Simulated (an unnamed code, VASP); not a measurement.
# TiSeS in two plane-wave programs, part 2 of 2

Wanted: the spread between two codes on one cell, functional and k mesh. Of the first pair: The structure shown is the start of the unnamed-code relaxation below; VASP solves that cell, so the two are compared at the walk's first step.

VASP 6.6.1 and the unnamed code.

So far: The structure; the unnamed code: relaxation, PBE; VASP: single point, PBE, start cell, pair 1.

### Step 3. VASP: single point, PBE, start cell, pair 1 (continued)

Level of this step: PBE, no spin polarisation; plane waves and PAW (Se, Ti_sv, S) (VASP).

Numbers of over 12 decimals in the logs are rounded to 6 here.

OUTCAR, selected parts (step 3):

```text
ion  position               nearest neighbor table
   1  0.667  0.333  0.271-   2 2.47   2 2.47   2 2.47
   2  0.333  0.667  0.321-   3 2.47   3 2.47   1 2.47   3 2.47   1 2.47   1 2.47
   3  0.000  0.000  0.371-   2 2.47   2 2.47   2 2.47

  LATTYP: Found a hexagonal cell.
 ALAT       =     3.4166600000
 C/A-ratio  =     8.6991485837

 Subroutine GETGRP returns: Found  6 space group operations
 (whereof  6 operations were pure point group operations)

The static configuration has the point symmetry C_3v.

 Found     12 irreducible k-points:

   k-points           NKPTS =     12   k-points in BZ     NKDIM =     12   number of bands    NBANDS=     18

   dimension x,y,z NGX =    24 NGY =   24 NGZ =  196
   dimension x,y,z NGXF=    48 NGYF=   48 NGZF=  392

   ENCUT  =  400.0 eV  29.40 Ry    5.42 a.u.   5.57  5.57 48.47*2*pi/ulx,y,z

   NELECT =      24.0000    total number of electrons

 k-points in reciprocal lattice and weights: Automatic mesh
   0.00000000  0.00000000  0.00000000       0.012
   0.11111111 -0.00000000  0.00000000       0.074
   0.22222222 -0.00000000  0.00000000       0.074
   0.33333333  0.00000000  0.00000000       0.074
   0.44444444 -0.00000000  0.00000000       0.074
   0.11111111  0.11111111  0.00000000       0.074
   0.22222222  0.11111111  0.00000000       0.148
   0.33333333  0.11111111  0.00000000       0.148
   0.44444444  0.11111111  0.00000000       0.074
   0.22222222  0.22222222  0.00000000       0.074
   0.33333333  0.22222222  0.00000000       0.148
   0.33333333  0.33333333  0.00000000       0.025

 dipolmoment           0.000000      0.000000      0.036501 electrons x Angstroem

 average (electrostatic) potential at core
       1 -61.3848       2 -85.0167       3 -94.4531

 E-fermi :  -3.3954

 k-point     1 :       0.0000    0.0000    0.0000
  band No.  band energies     occupation
    ...
      6     -15.8806      2.00000
      7      -8.0566      2.00000
      8      -5.8158      2.00000
      9      -5.8158      2.00000
     10      -4.8566      2.00000
     11      -3.0038      0.00079
     12      -3.0038      0.00079
     13      -2.8567      0.00004
     14      -2.8567      0.00004
     15      -2.4120      0.00000
    ...

 k-point     2 :       0.1111   -0.0000    0.0000
  band No.  band energies     occupation
    ...
      8      -6.3113      2.00000
      9      -5.7731      2.00000
     10      -4.5019      2.00000
     11      -4.2087      2.00000
     12      -3.6863      1.99407
     13      -2.7194      0.00000
     14      -2.2297      0.00000
     15      -2.0548      0.00000
     16      -0.1640      0.00000
     17       0.2842      0.00000
    ...

 k-point     3 :       0.2222   -0.0000    0.0000
  band No.  band energies     occupation
    ...
      8      -7.0045      2.00000
      9      -5.8485      2.00000
     10      -5.7117      2.00000
     11      -4.3651      2.00000
     12      -4.2612      2.00000
     13      -2.9478      0.00026
     14      -1.8380      0.00000
     15      -1.7186      0.00000
     16      -0.5527      0.00000
     17       0.1495      0.00000
    ...

  Total        1.5843159      1.5843155      1.0886621      0.0000000      0.0000000      0.0000000
  in kB        8.4477246      8.4477225      5.8048508      0.0000000      0.0000000      0.0000000
  external PRESSURE =       7.5667660 kB  Pullay stress =       0.0000000 kB

  energy-cutoff  :      400.00
  volume of cell :      300.48
      direct lattice vectors                 reciprocal lattice vectors
     3.416660000  0.000000000  0.000000000     0.292683498  0.168980917  0.000000000
    -1.708330000  2.958914000  0.000000000     0.000000000  0.337961833  0.000000000
     0.000000000  0.000000000 29.722033000     0.000000000  0.000000000  0.033645074

 POSITION                                       TOTAL-FORCE (eV/Angst)
 -----------------------------------------------------------------------------------
      1.70833      0.98631      8.05171        -0.000000     -0.000000     -1.435611
     -0.00000      1.97261      9.53222         0.000000      0.000000      2.069178
      0.00000      0.00000     11.01273        -0.000000      0.000000     -0.633568
 -----------------------------------------------------------------------------------
    total drift:                                0.000000     -0.001352     -0.001376

  FREE ENERGIE OF THE ION-ELECTRON SYSTEM (eV)
  ---------------------------------------------------
  free  energy   TOTEN  =       -18.9278151144 eV

  energy  without entropy=      -18.9221893949  energy(sigma->0) =      -18.92500225

 vacuum level on the upper side and lower side of the slab         2.477         1.824

 total charge
# of ion       s       p       d       tot
------------------------------------------
    1        1.472   2.420   0.041   3.933
    2        2.188   6.190   1.841  10.219
    3        1.358   2.345   0.000   3.703
--------------------------------------------------
tot          5.018  10.955   1.882  17.856

[... 3 further parts left out ...]
```

This run has no spin polarisation, so a moment on Ti, if there is one, isn't seen.

### Step 4. Side by side

Known differences besides the potentials themselves: the unnamed code cuts the interaction across the vacuum, VASP repeats the sheet with a dipole correction (LDIPOL); the data sets hold 34 valence electrons in the unnamed code (on its default PAW (the set named soft_2) files) and 24 in VASP; the cutoff is 420 eV in the unnamed code and 400 eV in VASP. Total energies have different zeros and are not compared.

Forces (eV/Å; atoms numbered as in POSCAR):

| atom | unnamed code x, y, z | VASP x, y, z |
| --- | --- | --- |
| Se1 | 0.000, 0.000, -1.407 | 0.000, 0.000, -1.436 |
| Ti2 | 0.000, 0.000, 2.055 | 0.000, 0.000, 2.069 |
| S3 | 0.000, 0.000, -0.648 | 0.000, 0.000, -0.634 |

The forces differ by 12 meV/Å r.m.s., which is 1.4 % of the r.m.s. force of 0.866 eV/Å (both taken over all components). Where the cell holds vacuum, a pressure given here is an average over it and none of the material.

### Step 5. The unnamed code: relaxation, PBE

This run makes the geometry at which the two programs are then compared.

The structure compared here is the end of the unnamed-code relaxation.

This is the run of step 2 again, met here at its other cell.

### Step 6. VASP: single point, PBE, relaxed cell, pair 2

The same cell, functional, mesh and smearing now go to VASP, with its own data sets.

INCAR

```
SYSTEM = TiSeS
PREC = Accurate
ENCUT = 400
EDIFF = 1E-06
NELM = 120
ISMEAR = -1
SIGMA = 0.05
LREAL = .FALSE.
ALGO = Normal
GGA = PE
NBANDS = 18
LASPH = .TRUE.
LORBIT = 11
LWAVE = .FALSE.
LCHARG = .FALSE.
ISIF = 2
LDIPOL = .TRUE.
IDIPOL = 3
DIPOL = 0.5 0.5 0.321
LVHAR = .TRUE.
GGA_COMPAT = .FALSE.
NELMDL = -8
```

POSCAR

```
TiSeS
1.0
    3.4728988230      0.0000000000      0.0000000000
   -1.7364494115      3.0076186055      0.0000000000
    0.0000000000      0.0000000000     29.7220332489
Se Ti S
1 1 1
Direct
    0.6666666667      0.3333333333      0.2691717596
    0.3333333333      0.6666666667      0.3239548760
    0.0000000000      0.0000000000      0.3690101792
```

KPOINTS

```
Automatic mesh
0
Gamma
9 9 1
0 0 0
```

The projector-augmented-wave data sets are Se, Ti_sv and S (PBE family, release 64).

Command:

```console
mpirun -np 1 vasp_std
```

The program printed:

```text
[... set-up lines as in an earlier step ...]
 entering main loop
       N       E                     dE             d eps       ncg     rms          rms(c)
DAV:   1     0.155289310880E+03    0.15529E+03   -0.95096E+03   536   0.817E+02
DAV:   2     0.181793216297E+01   -0.15347E+03   -0.14935E+03   586   0.225E+02
DAV:   3    -0.216165763806E+02   -0.23435E+02   -0.23368E+02   778   0.802E+01
DAV:   4    -0.225339439251E+02   -0.91737E+00   -0.91567E+00   618   0.155E+01
[...]
DAV:  27    -0.191007446180E+02   -0.25681E-05   -0.73583E-08   358   0.121E-03    0.511E-04
DAV:  28    -0.191007461717E+02   -0.15537E-05   -0.33357E-08   334   0.678E-04    0.352E-04
DAV:  29    -0.191007471418E+02   -0.97006E-06   -0.16906E-08   316   0.432E-04
   1 F= -.19100747E+02 E0= -.19097824E+02  d E =-.584588E-02
```

OUTCAR, selected parts (step 6):

```text
  Total       -0.0385480     -0.0385480     -0.0379838      0.0000000      0.0000000     -0.0000000
  in kB       -0.1989384     -0.1989384     -0.1960271      0.0000000      0.0000000     -0.0000000
  external PRESSURE =      -0.1979680 kB  Pullay stress =       0.0000000 kB

 POSITION                                       TOTAL-FORCE (eV/Angst)
 -----------------------------------------------------------------------------------
      1.73645      1.00254      8.00033        -0.000000      0.000000     -0.015721
     -0.00000      2.00508      9.62860         0.000000     -0.000000     -0.006683
      0.00000      0.00000     10.96773        -0.000000      0.000000      0.022404
 -----------------------------------------------------------------------------------
    total drift:                                0.000000     -0.000000      0.000110

  FREE ENERGIE OF THE ION-ELECTRON SYSTEM (eV)
  ---------------------------------------------------
  free  energy   TOTEN  =       -19.1007471418 eV

  energy  without entropy=      -19.0949012645  energy(sigma->0) =      -19.09782420

[... 1 part as in an earlier step ...]

[... 2 further parts left out ...]
[key lines of the parts left out:]
E-fermi :  -3.3637
```

### Step 7. Differences

What differs besides the data sets and the points named for the pairs above, as far as they apply: the data sets hold 34 valence electrons in the unnamed code (on its default PAW (the set named soft_2) files) and 24 in VASP. Total energies have different zeros and are not compared.

The largest component of a force difference here is 20 meV/Å. Where the cell holds vacuum, a pressure given here is an average over it and none of the material.

### Step 8. Outcome

```
r.m.s. force difference (single point, PBE, start cell, pair 1)   : 1.4 % of the r.m.s. force
r.m.s. force difference (single point, PBE, relaxed cell, pair 2) : 9.4 meV/Å
```

The r.m.s. force difference is 9.4 meV/Å (single point, PBE, relaxed cell, pair 2), within the 12 meV/Å picked in this series as the mark of a large difference. The data sets hold unlike numbers of valence electrons (34 in the unnamed code and 24 in VASP), so part of the differences may come from the potentials. How closely two codes agree says nothing of how well the functional describes the real material.

[Lines on the potential files, build, host, timing and source positions are cut from VASP's logs without a mark.]

[Logs are printed without paths, hosts, clocks, repeated set-up lines and the standing remarks that a program may print on its own settings, such as how far it seeks lower states.]

[Hosts, paths, dates, database ids (printed as entryN), source tags and the programs' standing remarks are cut or masked in the printed files.]

[VASP runs that did not converge can be left out without a line of their own.]
